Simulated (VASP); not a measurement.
# RuF5 (F-43m) in VASP: notebook

The runs below take RuF5 through single point, with PBE.

All numbers are computed with VASP 6.6.1; they aren't measurements. Logs are shortened: lines on timing, memory, paths and dates and some standing lists are left out, and cuts for length are marked.

## (1) The cell of the first run

Symmetry: F-43m, No. 216, cubic system. The conventional cell has a = 6.305 Å, b = 6.305 Å, c = 6.305 Å, α = 90.00°, β = 90.00°, γ = 90.00°. Within 3.4 Å of Ru (site symmetry -43m) lie 16 F at 2.61 to 2.73 Å. F (site symmetry 3m) has 9 F at 2.22 to 2.61 Å and 3 Ru at 2.61 Å within 2.9 Å. F (site symmetry -43m) has 12 F at 2.61 Å and 4 Ru at 2.73 Å within 3.4 Å.

The cell was generated, and may not be a known phase.

## (2) Single point, PBE, collinear spin, ferromagnetic start

The input, INCAR:

```
SYSTEM = RuF5
PREC = Accurate
ENCUT = 600
EDIFF = 1E-6
ISMEAR = 0
SIGMA = 0.15
LREAL = .False.
LASPH = .True.
NELM = 200
ALGO = Normal
ISIF = 2
LWAVE = .False.
LCHARG = .False.
ISPIN = 2
MAGMOM = 1 0 0 0 0 0
LORBIT = 11
LMAXMIX = 4
GGA = PE
NBANDS = 38
GGA_COMPAT = .False.
```

The input, KPOINTS:

```
regular mesh
0
Gamma
  3 3 3
  0 0 0
```

The input, POSCAR:

```
RuF5
1.0
    0.0000000000      3.1523909627      3.1523909627
    3.1523909627      0.0000000000      3.1523909627
    3.1523909627      3.1523909627      0.0000000000
Ru F
1 5
Direct
    0.2500000000      0.2500000000      0.2500000000
    0.3732430565      0.8755856478      0.8755856478
    0.8755856478      0.3732430565      0.8755856478
    0.8755856478      0.8755856478      0.3732430565
    0.8755856478      0.8755856478      0.8755856478
    0.5000000000      0.5000000000      0.5000000000
```

Potentials or basis: VASP PAW PBE potentials, release 64 (Ru_pv, F).

Started as:

```console
> cat potpaw_PBE.64/Ru_pv/POTCAR potpaw_PBE.64/F/POTCAR > POTCAR
> mpirun -np 1 vasp_std > vasp.out
```

OUTCAR:

```text
SYSTEM = RuF5
   PREC = Accurate
   ENCUT = 600
   EDIFF = 1E-6
   ISMEAR = 0
   LREAL = .False.
   LASPH = .True.
   NELM = 200
   ISIF = 2
   ISPIN = 2
   LORBIT = 11
   GGA = PE

 ion  position               nearest neighbor table
   1  0.250  0.250  0.250-   4 2.61   4 2.61   2 2.61   3 2.61   2 2.61   3 2.61   5 2.61   5 2.61
                             5 2.61   2 2.61   3 2.61   4 2.61
   2  0.373  0.876  0.876-   1 2.61   1 2.61   1 2.61
   3  0.876  0.373  0.876-   1 2.61   1 2.61   1 2.61
   4  0.876  0.876  0.373-   1 2.61   1 2.61   1 2.61
   5  0.876  0.876  0.876-   1 2.61   1 2.61   1 2.61
   6  0.500  0.500  0.500-

  LATTYP: Found a face centered cubic cell.
 ALAT       =     6.3047819254

  Lattice vectors:

 A1 = (   0.0000000000,   3.1523909627,   3.1523909627)
 A2 = (   3.1523909627,   0.0000000000,   3.1523909627)
 A3 = (   3.1523909627,   3.1523909627,   0.0000000000)

Analysis of symmetry for initial positions (statically):
=====================================================================
 Subroutine PRICEL returns:
 Original cell was already a primitive cell.

 Routine SETGRP: Setting up the symmetry group for a
 face centered cubic supercell.

 Subroutine GETGRP returns: Found 24 space group operations
 (whereof 24 operations were pure point group operations)
 out of a pool of 48 trial point group operations.

The static configuration has the point symmetry T_d .

Analysis of symmetry for dynamics (positions and initial velocities):
=====================================================================
 Subroutine PRICEL returns:
 Original cell was already a primitive cell.

 Routine SETGRP: Setting up the symmetry group for a
 face centered cubic supercell.

 Subroutine GETGRP returns: Found 24 space group operations
 (whereof 24 operations were pure point group operations)
 out of a pool of 48 trial point group operations.

The dynamic configuration has the point symmetry T_d .

Analysis of structural, dynamic, and magnetic symmetry:
=====================================================================
 Subroutine PRICEL returns:
 Original cell was already a primitive cell.

 Routine SETGRP: Setting up the symmetry group for a
 face centered cubic supercell.

 Subroutine GETGRP returns: Found 24 space group operations
 (whereof 24 operations were pure point group operations)
 out of a pool of 48 trial point group operations.

The overall configuration has the point symmetry T_d .

 Subroutine INISYM returns: Found 24 space group operations
 (whereof 24 operations are pure point group operations),
 and found     1 'primitive' translations

----------------------------------------------------------------------------------------

                                     Primitive cell

  volume of cell :      62.6542

  direct lattice vectors                    reciprocal lattice vectors
     0.000000000  3.152390963  3.152390963    -0.158609768  0.158609768  0.158609768
     3.152390963  0.000000000  3.152390963     0.158609768 -0.158609768  0.158609768
     3.152390963  3.152390963  0.000000000     0.158609768  0.158609768 -0.158609768

  length of vectors
     4.458154053  4.458154053  4.458154053     0.274720177  0.274720177  0.274720177

  position of ions in fractional coordinates (direct lattice)
     0.250000000  0.250000000  0.250000000
     0.373243057  0.875585648  0.875585648
     0.875585648  0.373243057  0.875585648
     0.875585648  0.875585648  0.373243057
     0.875585648  0.875585648  0.875585648
     0.500000000  0.500000000  0.500000000

  ion indices of the primitive-cell ions
   primitive index   ion index
                 1           1
                 2           2
                 3           3
                 4           4
                 5           5
                 6           6

----------------------------------------------------------------------------------------

 KPOINTS: regular mesh

Automatic generation of k-mesh.
 Grid dimensions read from file:
 generate k-points for:    3    3    3

 Generating k-lattice:

  Cartesian coordinates                     Fractional coordinates (reciprocal lattice)
    -0.052869923  0.052869923  0.052869923     0.333333333  0.000000000  0.000000000
     0.052869923 -0.052869923  0.052869923     0.000000000  0.333333333  0.000000000
     0.052869923  0.052869923 -0.052869923     0.000000000  0.000000000  0.333333333

  Length of vectors
     0.091573392  0.091573392  0.091573392

  Shift w.r.t. Gamma in fractional coordinates (k-lattice)
     0.000000000  0.000000000  0.000000000

 Subroutine IBZKPT returns following result:
 ===========================================

 Found      4 irreducible k-points:

 Following reciprocal coordinates:
            Coordinates               Weight
  0.000000  0.000000  0.000000      1.000000
  0.333333  0.000000  0.000000      8.000000
  0.333333  0.333333  0.000000      6.000000
 -0.333333  0.333333  0.000000     12.000000
   k-points           NKPTS =      4   k-points in BZ     NKDIM =      4   number of bands    NBANDS=     38
   number of dos      NEDOS =    301   number of ions     NIONS =      6
   total plane-waves  NPLWV =  46656
   dimension x,y,z NGX =    36 NGY =   36 NGZ =   36
   dimension x,y,z NGXF=    72 NGYF=   72 NGZF=   72
   ions per type =               1   5
   NGX,Y,Z   is equivalent  to a cutoff of  13.42, 13.42, 13.42 a.u.
   NGXF,Y,Z  is equivalent  to a cutoff of  26.85, 26.85, 26.85 a.u.
 SYSTEM =  RuF5
   PREC   = accura    normal or accurate (medium, high low for compatibility)
   ISTART =      0    job   : 0-new  1-cont  2-samecut
   ICHARG =      2    charge: 1-file 2-atom 10-const
   ISPIN  =      2    spin polarized calculation?
   LNONCOLLINEAR =      F non collinear calculations
   LSORBIT =      F    spin-orbit coupling
   LASPH  =      T    aspherical Exc in radial PAW
   ENCUT  =  600.0 eV  44.10 Ry    6.64 a.u.   8.90  8.90  8.90*2*pi/ulx,y,z
   NELM   =    200;   NELMIN=  2; NELMDL= -5     # of ELM steps
   EDIFF  = 0.1E-05   stopping-criterion for ELM
   LREAL  =      F    real-space projection
   EDIFFG = 0.1E-04   stopping-criterion for IOM
   NSW    =      0    number of steps for IOM
   IBRION =     -1    ionic relax: 0-MD 1-quasi-New 2-CG
   NFREE  =      0    steps in history (QN), initial steepest desc. (CG)
   ISIF   =      2    stress and relaxation
   ISYM   =      2    0-nonsym 1-usesym 2-fastsym
   POTIM  = 0.5000    time-step for ionic-motion
   TEBEG  =    0.0;   TEEND  =   0.0 temperature during run
   PSTRESS=    0.0 pullay stress
   NELECT =      49.0000    total number of electrons
   NUPDOWN=      -1.0000    fix difference up-down
   EMIN   =  10.00;   EMAX   =-10.00  energy-range for DOS
   EFERMI =   0.00;   METHOD = LEGACY
   ISMEAR =     0;   SIGMA  =   0.15  broadening in eV -4-tet -1-fermi 0-gaus
   EFERMI_NEDOS =   21; number of points for ismear=-14 and -15
   IALGO  =     38    algorithm
   IMIX   =      4    mixing-type and parameters
     AMIX     =   0.40;   BMIX     =  1.00
     AMIX_MAG =   1.60;   BMIX_MAG =  1.00
  volume/ion in A,a.u.               =      10.44        70.47
  Fermi-wavevector in a.u.,A,eV,Ry     =   1.508308  2.850289 30.953171  2.274994
  Thomas-Fermi vector in A             =   2.618780
   LORBIT       =     11    0 simple, 1 ext, 2 COOP (PROOUT), +10 PAW based schemes
   GGA     = PE    functional components
   LHFCALC =     F    Hartree Fock is set to
   AEXX    =    0.0000 exact exchange contribution
   IVDW    =     0    specifies the selected vdW correction
   LEPSILON=     F    determine dielectric tensor
   LRPA    =     F    only Hartree local field effects (RPA)
 spin polarized calculation
 Gauss-broadening in eV      SIGMA  =   0.15
  energy-cutoff  :      600.00
  volume of cell :       62.65
 maximum number of plane-waves:      2121
   NGX = 17   NGY = 17   NGZ = 17

 number of electron      49.0000039 magnetization       4.7488132

 Free energy of the ion-electron system (eV)
  ---------------------------------------------------
  ext. energy  EPLUGINS =         0.00000000
  ---------------------------------------------------
  free energy    TOTEN  =       -18.47819747 eV

  energy without entropy =      -18.37062974  energy(sigma->0) =      -18.42441361

 E-fermi :   1.5508     XC(G=0): -11.2440

 val. band max:        1.5466142872   @ k =   0.3333   0.3333   0.0000
 cond. band min:       1.5551479071   @ k =   0.3333   0.3333   0.0000
 fundamental gap:      0.0085336199
 Fermi energy:         1.5507567930

 spin component 1

 k-point     1 :       0.0000    0.0000    0.0000
  band No.  band energies     occupation
      1     -43.4365      1.00000
      2     -43.4365      1.00000
      3     -43.4365      1.00000
      4     -21.1119      1.00000
      5     -18.9388      1.00000
      6     -18.9388      1.00000
[... 145 lines left out ...]
     35      20.8064      0.00000
     36      21.1092      0.00000
 Fermi energy:         1.5507567930

 spin component 2

 k-point     1 :       0.0000    0.0000    0.0000
  band No.  band energies     occupation
      1     -40.2494      1.00000
      2     -40.2494      1.00000
      3     -40.2494      1.00000
      4     -20.9453      1.00000
      5     -18.7648      1.00000
      6     -18.7648      1.00000
[... 145 lines left out ...]
     35      21.1783      0.00000
     36      21.4973      0.00000
 [bands above 36 left out]

------------------------ aborting loop because EDIFF is reached ----------------------------------------

  FORCE on cell =-STRESS in cart. coord.  units (eV):
  Direction    XX          YY          ZZ          XY          YZ          ZX
  --------------------------------------------------------------------------------------
  -------------------------------------------------------------------------------------
  Total       -0.8091642     -0.8091642     -0.8091642      0.0000000      0.0000000      0.0000000
  in kB      -20.6917408    -20.6917408    -20.6917408      0.0000000      0.0000000      0.0000000
  external PRESSURE =     -20.6917408 kB  Pullay stress =       0.0000000 kB

 VOLUME and BASIS-vectors are now :
 -----------------------------------------------------------------------------
  energy-cutoff  :      600.00
  volume of cell :       62.65
      direct lattice vectors                 reciprocal lattice vectors
     0.000000000  3.152390963  3.152390963    -0.158609768  0.158609768  0.158609768
     3.152390963  0.000000000  3.152390963     0.158609768 -0.158609768  0.158609768
     3.152390963  3.152390963  0.000000000     0.158609768  0.158609768 -0.158609768

 POSITION                                       TOTAL-FORCE (eV/Angst)
 -----------------------------------------------------------------------------------
      1.57620      1.57620      1.57620        -0.000000     -0.000000     -0.000000
      5.52038      3.93680      3.93680        -0.012476      0.012476      0.012476
      3.93680      5.52038      3.93680         0.012476     -0.012476      0.012476
      3.93680      3.93680      5.52038         0.012476      0.012476     -0.012476
      5.52038      5.52038      5.52038        -0.012476     -0.012476     -0.012476
      3.15239      3.15239      3.15239        -0.000000     -0.000000     -0.000000
 -----------------------------------------------------------------------------------
    total drift:                                0.000001      0.000001      0.000001

  FREE ENERGIE OF THE ION-ELECTRON SYSTEM (eV)
  ---------------------------------------------------
  free  energy   TOTEN  =       -18.4781974749 eV

  energy  without entropy=      -18.3706297386  energy(sigma->0) =      -18.42441361

 total charge

# of ion       s       p       d       tot
------------------------------------------
    1        0.118   6.045   5.332  11.495
    2        1.760   4.158   0.000   5.918
    3        1.760   4.158   0.000   5.918
    4        1.760   4.158   0.000   5.918
    5        1.760   4.158   0.000   5.918
    6        1.743   4.228   0.000   5.971
--------------------------------------------------
tot          8.902  26.906   5.332  41.139

 magnetization (x)

# of ion       s       p       d       tot
------------------------------------------
    1        0.015   0.015   3.877   3.907
    2        0.002   0.087   0.000   0.089
    3        0.002   0.087   0.000   0.089
    4        0.002   0.087   0.000   0.089
    5        0.002   0.087   0.000   0.089
    6        0.004   0.274   0.000   0.278
--------------------------------------------------
tot          0.028   0.638   3.877   4.542
```

It took 1.7 min on 1 thread of Intel Xeon 8481C, shared host; peak memory 0.24 GiB.

What came out:

- Free energy: -18.4782 eV
- Pressure: -2.1 GPa
- Largest force: 0.022 eV/Å
- Net moment: 4.75 μB per cell
- Site moments: Ru +3.91; F +0.09, +0.28 (each value once) μB
- Valence electrons inside the program's atomic spheres: Ru 11.49; F 5.92, 5.97 (each value once)

Forces on the atoms (eV/Å):
```
Ru   0.000  0.000  0.000
F   -0.012  0.012  0.012
F    0.012 -0.012  0.012
F    0.012  0.012 -0.012
F   -0.012 -0.012 -0.012
F    0.000  0.000  0.000
```

Caveat: the k points lie up to 0.58 Å⁻¹ apart.

## (3) Single point, PBE, collinear spin, ferromagnetic start

This run uses another cell than the first one, of 10.40 Å³/atom.

The input, INCAR:

```
SYSTEM = RuF5
PREC = Accurate ; ENCUT = 600
EDIFF = 1E-6 ; ISMEAR = 0
SIGMA = 0.15 ; LREAL = .FALSE.
LASPH = .TRUE. ; NELM = 200
ALGO = Normal ; ISIF = 2
LWAVE = .FALSE. ; LCHARG = .FALSE.
ISPIN = 2 ; MAGMOM = 1 0 0 0 0 0
LORBIT = 11 ; LMAXMIX = 4
GGA = PE ; NBANDS = 38
GGA_COMPAT = .FALSE.
```

The input, KPOINTS:

```
Automatic mesh
0
G
  3 3 3
  0 0 0
```

The input, POSCAR:

```
RuF5
1.0
    0.0000000000      3.1483025568      3.1483025568
    3.1483025568      0.0000000000      3.1483025568
    3.1483025568      3.1483025568      0.0000000000
Ru F
1 5
Direct
    0.0000000000      0.0000000000      0.0000000000
    0.3743253990      0.3743253990      0.8770238029
    0.3743253990      0.8770238029      0.3743253990
    0.8770238029      0.3743253990      0.3743253990
    0.3743253990      0.3743253990      0.3743253990
    0.7500000000      0.7500000000      0.7500000000
```

Potentials or basis: VASP PAW PBE potentials, release 64 (Ru_pv, F).

Started as:

```console
> cat potpaw_PBE.64/Ru_pv/POTCAR potpaw_PBE.64/F/POTCAR > POTCAR
> mpirun -np 1 vasp_std > vasp.out
```

Wall time 74 s (1 thread of Intel Xeon (Emerald Rapids), shared host); peak memory 0.24 GiB.

It converged, with:

| Quantity | Value |
| --- | --- |
| Free energy | -18.4788 eV |
| Pressure | -1.7 GPa |
| Largest force | 0.047 eV/Å |
| Net moment | 4.75 μB per cell |
| Site moments | Ru +3.91; F +0.09, +0.28 (each value once) μB |
| Valence electrons inside the program's atomic spheres | Ru 11.50; F 5.92, 5.97 (each value once) |

Forces on the atoms (eV/Å):
```
Ru   0.000  0.000  0.000
F   -0.027 -0.027  0.027
F   -0.027  0.027 -0.027
F    0.027 -0.027 -0.027
F    0.027  0.027  0.027
F    0.000  0.000  0.000
```

Levels at points of the mesh, in eV from the Fermi level:
Spin up:
```csv
k point,band 23,band 24,band 25,band 26,band 27,band 28,band 29,band 30
"(0.00, 0.00, 0.00)",-0.70,-0.70,-0.70,0.15,0.15,0.15,3.78,7.78
```
Spin down:
```
           k point  band 20  band 21  band 22  band 23  band 24  band 25
(0.00, 0.00, 0.00)    -0.46     0.26     0.26     0.26     1.29     1.29
```

Caveat: the k points lie up to 0.58 Å⁻¹ apart.
